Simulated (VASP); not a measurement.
## SnBr3: free energy less that at the narrowest width against gaussian width σ, fitted and tested on a withheld row

System: SnBr3, 2 Sn and 6 Br in the cell, space group P6_3/mmc. It takes the structure of a Materials Project entry for BaBr3 (space group 194 there), with some of its atoms replaced by other elements, volume scaled by an estimate. From the study “SnBr3: convergence with the smearing and plane-wave cutoff”.

Method: convergence of r2SCAN results with the smearing; plane waves and PAW; invented cell (VASP 6.6.1).

One cell and one 4×4×4 mesh.

Results; the value marked ? is withheld:

```csv
Gaussian width σ (eV),free energy less that at the narrowest width (meV/atom)
0.01,0.00
0.05,-0.65
0.1,-2.07
0.2,?
0.5,-47.11
```

**Question.** Fit the rows given and predict the free energy less that at the narrowest width at gaussian width σ = 0.2 eV.

**Law.** In a metal whose density of states N is smooth at the Fermi level, smearing lowers the free energy by N σ²/4; the slope and curvature of N add a term in σ⁴, so the fit is a parabola in s = σ². In symbols, F = c0 + c1 s + c2 s², with free energy less that at the narrowest width in meV/atom.

**Fit.** Least squares on 4 rows gives c0 = -0.047167, c1 = -205.217 and c2 = 67.8644.

```csv
Gaussian width σ (eV),s,computed,fit,computed − fit
0.01,1.000e-4,0.00,-0.068,0.068
0.05,0.0025,-0.65,-0.560,-0.090
0.1,0.01,-2.07,-2.093,0.023
0.5,0.25,-47.11,-47.110,0.000
```

The linear term gives N = 0.82 states per eV and atom, an average over the width; on a finite mesh the narrowest widths see single levels, not a smooth N.

**Prediction.** At gaussian width σ = 0.2 eV, s = 0.04, so the law predicts -8.147 meV/atom. The computed value is -8.09 meV/atom, 0.057 above the prediction. The row lies between fitted rows, so this is an interpolation.

Wall times in the study that this comes from, which may hold more runs than are used here (VASP, SCF, r2SCAN, SnBr3, 8 atoms, k-mesh 4×4×4, cutoff 400 eV): 11 runs, 2.2 to 2.6 min each, on 4 MPI ranks of AMD EPYC 7R43 (Zen 3), shared host.

[Lines on the potential files, build, host, timing and source positions are cut from VASP's logs without a mark.]

[Logs are printed without paths, hosts, clocks, repeated set-up lines and the standing remarks that a program may print on its own settings, such as how far it seeks lower states.]

[Hosts, paths, dates, database ids (printed as entryN), source tags and the programs' standing remarks are cut or masked in the printed files.]

[A measured line is paired with the nearest computed mode of its activity, which favours agreement.]

[In band tables of VASP the shares of atoms and orbitals are scaled to a sum of 1 inside the atoms' spheres.]
